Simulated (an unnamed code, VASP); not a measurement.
## CsGeBr3: VASP beside the unnamed code

Wanted: the spread between two codes on one cell, functional and k mesh. The cell is taken from a series of runs on this material, whose earlier steps may have relaxed, scaled, displaced or heated it; both programs get it as it stands.

Calculated with the unnamed code; plane waves, with VASP 6.6.1 beside it; HSE06.

## (1) The starting structure

It takes space group R3m (No. 160, trigonal). Conventional cell: a = 7.939 Å, b = 7.939 Å, c = 10.005 Å, α = 90.00°, β = 90.00°, γ = 120.00°. Nearest to Cs lie 12 Br at 3.97 to 4.09 Å. Ge has 6 Br at 2.55 to 3.14 Å nearest. Nearest to Br lie 2 Ge at 2.55 to 3.14 Å and 4 Cs at 3.97 to 4.09 Å. Farther neighbours and most contacts between anions are not listed.

## (2) the unnamed code: single point, HSE06

The unnamed code runs on its default PAW (the set named soft_2) files.

With cell and atoms fixed, the geometry can't cause a difference; cores, projectors, grids and the points listed under the comparison can.

Contents of input.yaml:

```yaml
crystal:
  lattice:
    - [3.9692828316, 2.2916665113, 3.3349688208]
    - [-3.9692828316, 2.2916665113, 3.3349688208]
    - [0.0, -4.5833330226, 3.3349688208]
  atoms:
    - { symbol: Cs, position: [0.00130404, 0.00130404, 0.00130404] }
    - { symbol: Ge, position: [0.47708291, 0.47708291, 0.47708291] }
    - { symbol: Br, position: [0.02866813, 0.50547246, 0.50547246] }
    - { symbol: Br, position: [0.50547246, 0.50547246, 0.02866813] }
    - { symbol: Br, position: [0.50547246, 0.02866813, 0.50547246] }
kpoints:
  mp_grid: { grid: [4, 4, 4] }
  band_path:
    path:
      - [0.0, 0.0, 0.0]
      - [0.5, 0.5, 0.5]
      - [0.5185381913, 0.4814618087, 0.5]
      - [0.5, -0.4814618087, 0.4814618087]
      - [0.5, 0.0, 0.0]
      - [0.4907309044, -0.4907309044, 0.0]
      - [0.5092690956, 0.0, 0.4907309044]
      - [0.5, 0.0, 0.5]
    npoints: 1
hamiltonian:
  xc: hse06
scf:
  occupations: { method: fixed }
  n_extra_bands: 5
output:
  forces: true
  stress: true
  eigenvalues: true
  write_density: true
  write_potential: true
  elf: true
  volumetric_format: npy
```

Numbers of over 12 decimals in the logs are rounded to 6 here.

What it wrote:

```text
Warning: output.stress: scf.convergence.dr2_threshold = 1e-7 eV (the SCF's general default) is looser than the 5e-10 eV advised for a printed stress (1e-10 eV for each atom of the cell: 5). What an SCF threshold leaves in a stress goes as its square root, and in the free energy as the threshold itself, and one threshold admits the most on a small cell: [figures from the program's tests cut] Set scf.convergence.dr2_threshold to 5e-10 eV or tighter. The threshold is an SCF's pass mark: one that does not reach it within its budget of iterations ends unconverged, or closes short of it on a stop that the run arms, and scf.convergence.dr2_threshold's page says what that costs each kind of run
Warning: output.stress: scf.exx.energy_threshold = 1e-6 eV is looser than the 5e-8 eV advised for a stress under a hybrid functional (1e-8 eV for each atom of the cell: 5). Every SCF of the exchange loop can meet its threshold on dr2 while the loop round them stops early: no threshold on dr2 bounds what that leaves in the stress. Set scf.exx.energy_threshold to 5e-8 eV or tighter. The threshold is the loop's pass mark: a loop that does not reach it within its budget of cycles ends unconverged, and scf.exx.energy_threshold's page has the law
scf.n_extra_bands = 5 over 22 filled bands (N_el = 44.0): the run solves 27 bands
GPUs: using 1 of 1 available (devices: 1).
Engine: dft, x86_64-unknown-linux-gnu
Pseudopotentials: kind: paw
Pseudopotential: Cs, paw, valence charge 9, recommended cutoff 420 eV (normal), Cs.paw
Pseudopotential: Ge, paw, valence charge 14, recommended cutoff 420 eV (normal), Ge.paw
Pseudopotential: Br, paw, valence charge 7, recommended cutoff 420 eV (normal), Br.paw
Functional definition: HSE06
  parameter a = 0.25
  parameter omega = 0.11/bohr
  exchange = pbe_x - a*pbe_x_sr(omega) + a*exact_x_sr(omega)
  correlation = pbe_c
davidson cushion auto → on  (no smearing: the cushion is to keep the highest requested band from converging to the state above it; pin scf.eigensolver.cushion to override)
device memory: the entry about to start is reckoned to put 1.2 GiB on a device that reports 66.1 GiB free (of which the cap on the GPU budget leaves the run 24.0 GiB)
GPU FFT provider: cuFFT
GPU libraries: cuBLAS 13.8.2, cuFFT 12.4.0, cuSOLVER 12.3.4
Crystal: 5 atoms, lattice volume = 182.015 Å³
Basis set: ecut = 420 eV, 3569 PW (Γ), exchange–correlation on 80×80×80 points (8 copies of the dense FFT grid, shifted against one another)
Bands: 27, of which v1, the nominal top of the filled ones, is band 22 counted from 1 (21 counted from 0)
Symmetry: 6 space group operations
Space group: R3m (ITA 160), of the structure as read, at distance tolerance 5.7e-5 Å
k-points: 13 of 64 (time reversal used)
Non-local potential: Cs, projectors of the file, l = 0: 3, l = 1: 2, l = 2: 2, l = 3: 2
Non-local potential: Ge, projectors of the file, l = 0: 2, l = 1: 2, l = 2: 3, l = 3: 1
Non-local potential: Br, projectors of the file, l = 0: 2, l = 1: 2, l = 2: 2
PAW form: soft (Blöchl's): semilocal exchange-correlation on the pseudo side does not see the compensation charge
PAW frozen core: Cs, regenerated for the run's functional, and the local potential with it (the file was generated under x = pbe(κ = 0.804, μ = 0.219515), c = pbe(β = 0.066725))
PAW frozen core: Ge, regenerated for the run's functional, and the local potential with it (the file was generated under x = pbe(κ = 0.804, μ = 0.219515), c = pbe(β = 0.066725))
PAW frozen core: Br, regenerated for the run's functional, and the local potential with it (the file was generated under x = pbe(κ = 0.804, μ = 0.219515), c = pbe(β = 0.066725))
PAW one-centre angular grid: Cs, 194 points (default); XC on 96 Gauss nodes
PAW one-centre angular grid: Ge, 590 points (default); XC on 64 Gauss nodes
PAW one-centre angular grid: Br, 110 points (default); XC on 64 Gauss nodes
Initial density: superposition of atomic densities (neutral atoms: chi_scale 0, normalization atom), corrected by the library's trained network
Initial wavefunctions: pseudopotential atomic-orbital guess
GPU buffer pool allocated for 64000 grid points (all kernels)
GPU transforms: local potential and band sums: pruned to the plane-wave sphere, on 40×40×40
Functional: x = pbe(κ = 0.804, μ = 0.219515), c = pbe(β = 0.066725), warm-up for x = pbe(κ = 0.804, μ = 0.219515) + 0.25 (exact − pbe) at short range (hse, ω = 0.207870 Å⁻¹), c = pbe(β = 0.066725); HSE06 as pw.x's `hse` composes it (authors' and Libxc's form: `xc: wpbeh`)
[...]
device memory: the entry about to start is reckoned to put 1.6 GiB (of the 1.7 GiB reckoned in all, the device holds 0.1 GiB already) on a device that reports 66.0 GiB free (of which the cap on the GPU budget leaves the run 23.9 GiB)
GPU FFT provider: cuFFT
GPU libraries: cuBLAS 13.8.2, cuFFT 12.4.0, cuSOLVER 12.3.4
Initial density: handed on by an earlier stage of this run
Initial wavefunctions: those handed on with the density
GPU buffer pool allocated for 64000 grid points (all kernels)
GPU transforms: local potential and band sums: pruned to the plane-wave sphere, on 40×40×40
[...]
GPU libraries: cuBLAS 13.8.2, cuFFT 12.4.0, cuSOLVER 12.3.4
GPU buffer pool allocated for 64000 grid points (all kernels)
GPU transforms: local potential and band sums: pruned to the plane-wave sphere, on 40×40×40
Exchange kernel: α = 0.2500, screened, ω = 0.2079 Å⁻¹, Wigner–Seitz truncation, v(0) = 1046.5829 eV·Å³, q-mesh 4×4×4, nearest image of the exchange supercell L = 22.67 Å, pair-density grid 25×25×25, without the augmentation charges, whose exchange is taken in its separable form by FFT convolution over the k-point mesh (sized by the pseudopotential files, 40×40×40 at the most), smooth part of the exact exchange by density-matrix convolution in up to 6.52 GiB of GPU memory as planned if the GPU has room (build and FFT work areas not counted)
Frozen-core exchange: fock
SCF iter   1: F=—  HF=-18332.392477 eV  |F-HF|=—  |Δ(HF+E_count)|=         —  Δρ=3.17e-5  dr2=1.05e-6  ethr=6.55e-7  ⟨swp⟩=3.0  Hψ=805  notcnv=0
preconditioner: auto → none  [insulator: Δε(μ)=1.819 eV  Ē_g=9.717 eV  n_scr=26 (ndim 8)  ℏωp=14.0 eV  f_vac=0.043]
SCF iter   2: F=—  HF=-18332.392479 eV  |F-HF|=—  |Δ(HF+E_count)|=   1.99e-6  Δρ=1.86e-5  dr2=4.31e-7  ethr=1.99e-9  ⟨swp⟩=5.3  Hψ=1421  notcnv=0  defer=4
SCF iter   3: F=—  HF=-18332.392479 eV  |F-HF|=—  |Δ(HF+E_count)|=   1.23e-7  Δρ=7.38e-6  dr2=4.33e-8  ethr=8.29e-10  ⟨swp⟩=3.0  Hψ=911  notcnv=0
SCF iter   4: F=—  HF=-18332.392479 eV  |F-HF|=—  |Δ(HF+E_count)|=   7.71e-8  Δρ=2.23e-6  dr2=6.31e-9  ethr=8.19e-11  ⟨swp⟩=5.7  Hψ=1098  notcnv=0  defer=7
SCF iter   5: F=-18332.392479 eV  HF=-18332.392479 eV  |F-HF|=2.18e-11  |Δ(HF+E_count)|=   1.13e-9  Δρ=4.58e-7  dr2=3.41e-10  ethr=1.32e-11  ⟨swp⟩=3.2  Hψ=931  notcnv=0
SCF 3 converged in 5 iterations: F = -18332.392479 eV  dr2 = 3.41e-10
  Residual-converged pass: ⟨swp⟩=4.0  Hψ=1051  notcnv=0  max |occ|·‖R‖ = 6.1e-7 eV (tolerance 7.0e-7 eV)  dr2=3.32e-10  dr2_onsite=3.18e-11  max |Δocc| = 0.0e0
hybrid outer 2: dexx = +1.199e-6 eV, tail = 3.06e-8 eV, Δε = 2.86e-3 eV (about 7.28e-5 eV left of the loop's levels), ΔF = 1.34e-2 eV/Å (tail 2.80e-3)
GPU FFT provider: cuFFT
GPU libraries: cuBLAS 13.8.2, cuFFT 12.4.0, cuSOLVER 12.3.4
GPU buffer pool allocated for 64000 grid points (all kernels)
GPU transforms: local potential and band sums: pruned to the plane-wave sphere, on 40×40×40
Exchange kernel: α = 0.2500, screened, ω = 0.2079 Å⁻¹, Wigner–Seitz truncation, v(0) = 1046.5829 eV·Å³, q-mesh 4×4×4, nearest image of the exchange supercell L = 22.67 Å, pair-density grid 25×25×25, without the augmentation charges, whose exchange is taken in its separable form by FFT convolution over the k-point mesh (sized by the pseudopotential files, 40×40×40 at the most), smooth part of the exact exchange by density-matrix convolution in up to 6.52 GiB of GPU memory as planned if the GPU has room (build and FFT work areas not counted)
Frozen-core exchange: fock
SCF iter   1: F=—  HF=-18332.392479 eV  |F-HF|=—  |Δ(HF+E_count)|=         —  Δρ=1.29e-6  dr2=1.12e-9  ethr=3.48e-10  ⟨swp⟩=4.5  Hψ=834  notcnv=0
SCF iter   2: F=-18332.392479 eV  HF=-18332.392479 eV  |F-HF|=7.28e-11  |Δ(HF+E_count)|=  1.53e-10  Δρ=3.89e-7  dr2=1.65e-10  ethr=2.32e-12  ⟨swp⟩=5.1  Hψ=1261  notcnv=0  defer=1
SCF 4 converged in 2 iterations: F = -18332.392479 eV  dr2 = 1.65e-10
  Residual-converged pass: ⟨swp⟩=2.6  Hψ=734  notcnv=0  max |occ|·‖R‖ = 9.2e-7 eV (tolerance 9.3e-7 eV)  dr2=1.65e-10  dr2_onsite=1.83e-10  max |Δocc| = 0.0e0
hybrid outer 3: dexx = +3.600e-10 eV, tail = 7.03e-10 eV, Δε = 6.38e-5 eV (about 1.39e-5 eV left of the loop's levels), ΔF = 1.36e-4 eV/Å (tail 1.64e-4)
the search or the solves at the SCF's close seem to have found levels that the self-consistency loop had missed (the run counts 2). By its estimate they hold under 1e-12 electrons; where the run keeps them, the occupations were computed again with them
device memory: the entry about to start is reckoned to put 0.7 GiB on a device that reports 67.6 GiB free (of which the cap on the GPU budget leaves the run 24.0 GiB)
NSCF: frozen V_eff on 8 k-points
hybrid SCF converged: 3 outer / 13 inner (+3 warm-up), last move |dexx| = 3.60e-10 eV, tail = 7.03e-10 eV
Stability not checked: this state was not tested for a lower state beside it, because the functional holds exact exchange (a hybrid, or Hartree-Fock), whose exchange loop this test does not read (fock_operator; see scf.lower_state_search)
Free energy (F): -18332.392479 eV
Frozen-core exchange: fock
Harris-Foulkes:  -18332.392479 eV  (|F-HF|=7.28e-11)
Internal energy: -18332.392479 eV  (E = F + TS)
E sigma→0 (E₀):  -18332.392479 eV
Fermi energy:    3.659353 eV
--- Per-component energies (eV) ---
  E_band       = -398.316393
  E_kinetic    = 648.803513
  E_local      = -4106.726734  (includes V_loc(G=0)·N_el)
  E_nonlocal   = 653.649113
  E_hartree    = 1670.636655
  E_xc         = -825.111060
  E_vxc        = -402.157719  (∫ρ·V_xc dr)
  E_exx        = -109.832527  (= α·E_x^exact, valence–valence)
  E_paw        = -13938.787179  (= ΣΔE_a)
  E_vpaw       = -313.493083  (= ΣTr[D̂ρ^β])
  E_aug_tail   = 0.000283  (compensation charges beyond the density's cutoff)
  E_ewald      = -2323.411715
  E_core_change = -1.612828  (= ΣΔE_core)
  E_smearing   = -0.000000  (= −TS)
  E_closure    = -0.000000  (closes the sum)
  Σ components = -18332.392479   (vs F -18332.392479, Δ=0.00e0)
--- Forces (eV/Å), atoms counted from 1 ---
  atom   1  Cs    -0.00000000     0.00000000    -0.00324891
  atom   2  Ge     0.00000000    -0.00000000    -0.03759825
  atom   3  Br     0.05543060     0.03200287     0.01363725
  atom   4  Br    -0.00000000    -0.06400575     0.01363725
  atom   5  Br    -0.05543060     0.03200287     0.01363725
  max |Σ_I F_I| component: 6.46e-5 eV/Å
--- Stress (GPa, compression-positive) ---
        0.356111       0.000000      -0.000000
        0.000000       0.356111      -0.000000
        0.000000       0.000000       0.547085
  P = ⅓ Tr σ = 0.4198 GPa (4.198 kbar)
--- Band table (eV; the first three rows and the last of 13) ---
  k-point 0: bands = [... 18 lower, 0.7824, 0.9581, 0.9581, 1.0309, 7.3940, 8.2450, 8.2450, 8.5435, ... 1 higher]
  k-point 1: bands = [... 18 lower, 0.7265, 0.7556, 0.8796, 1.2289, 8.0080, 8.1146, 8.6961, 8.7479, ... 1 higher]
  k-point 2: bands = [... 18 lower, 0.6622, 0.6728, 0.8066, 1.8504, 6.4910, 8.9326, 9.1386, 9.4122, ... 1 higher]
  k-point 12: bands = [... 18 lower, 1.3125, 1.3125, 1.3243, 3.6594, 5.4783, 5.6745, 5.6745, 8.9298, ... 1 higher]
```

It took 39 s on 1 × NVIDIA H100 80GB HBM3 (shared by up to 3 runs) with 3 threads of AMD EPYC 7R13 (Zen 3), shared host.

In the SCF lines HF is the Harris–Foulkes energy and dr2 the Hartree energy of the density residual, in eV; the loop may stop once dr2 is under the threshold and the program's other checks hold. Hψ counts applications of the Hamiltonian.

[end of part 1 of 2]

[Lines on the potential files, build, host, timing and source positions are cut from VASP's logs without a mark.]

[Logs are printed without paths, hosts, clocks, repeated set-up lines and the standing remarks that a program may print on its own settings, such as how far it seeks lower states.]

[Hosts, paths, dates, database ids (printed as entryN), source tags and the programs' standing remarks are cut or masked in the printed files.]

[VASP runs that did not converge can be left out without a line of their own.]
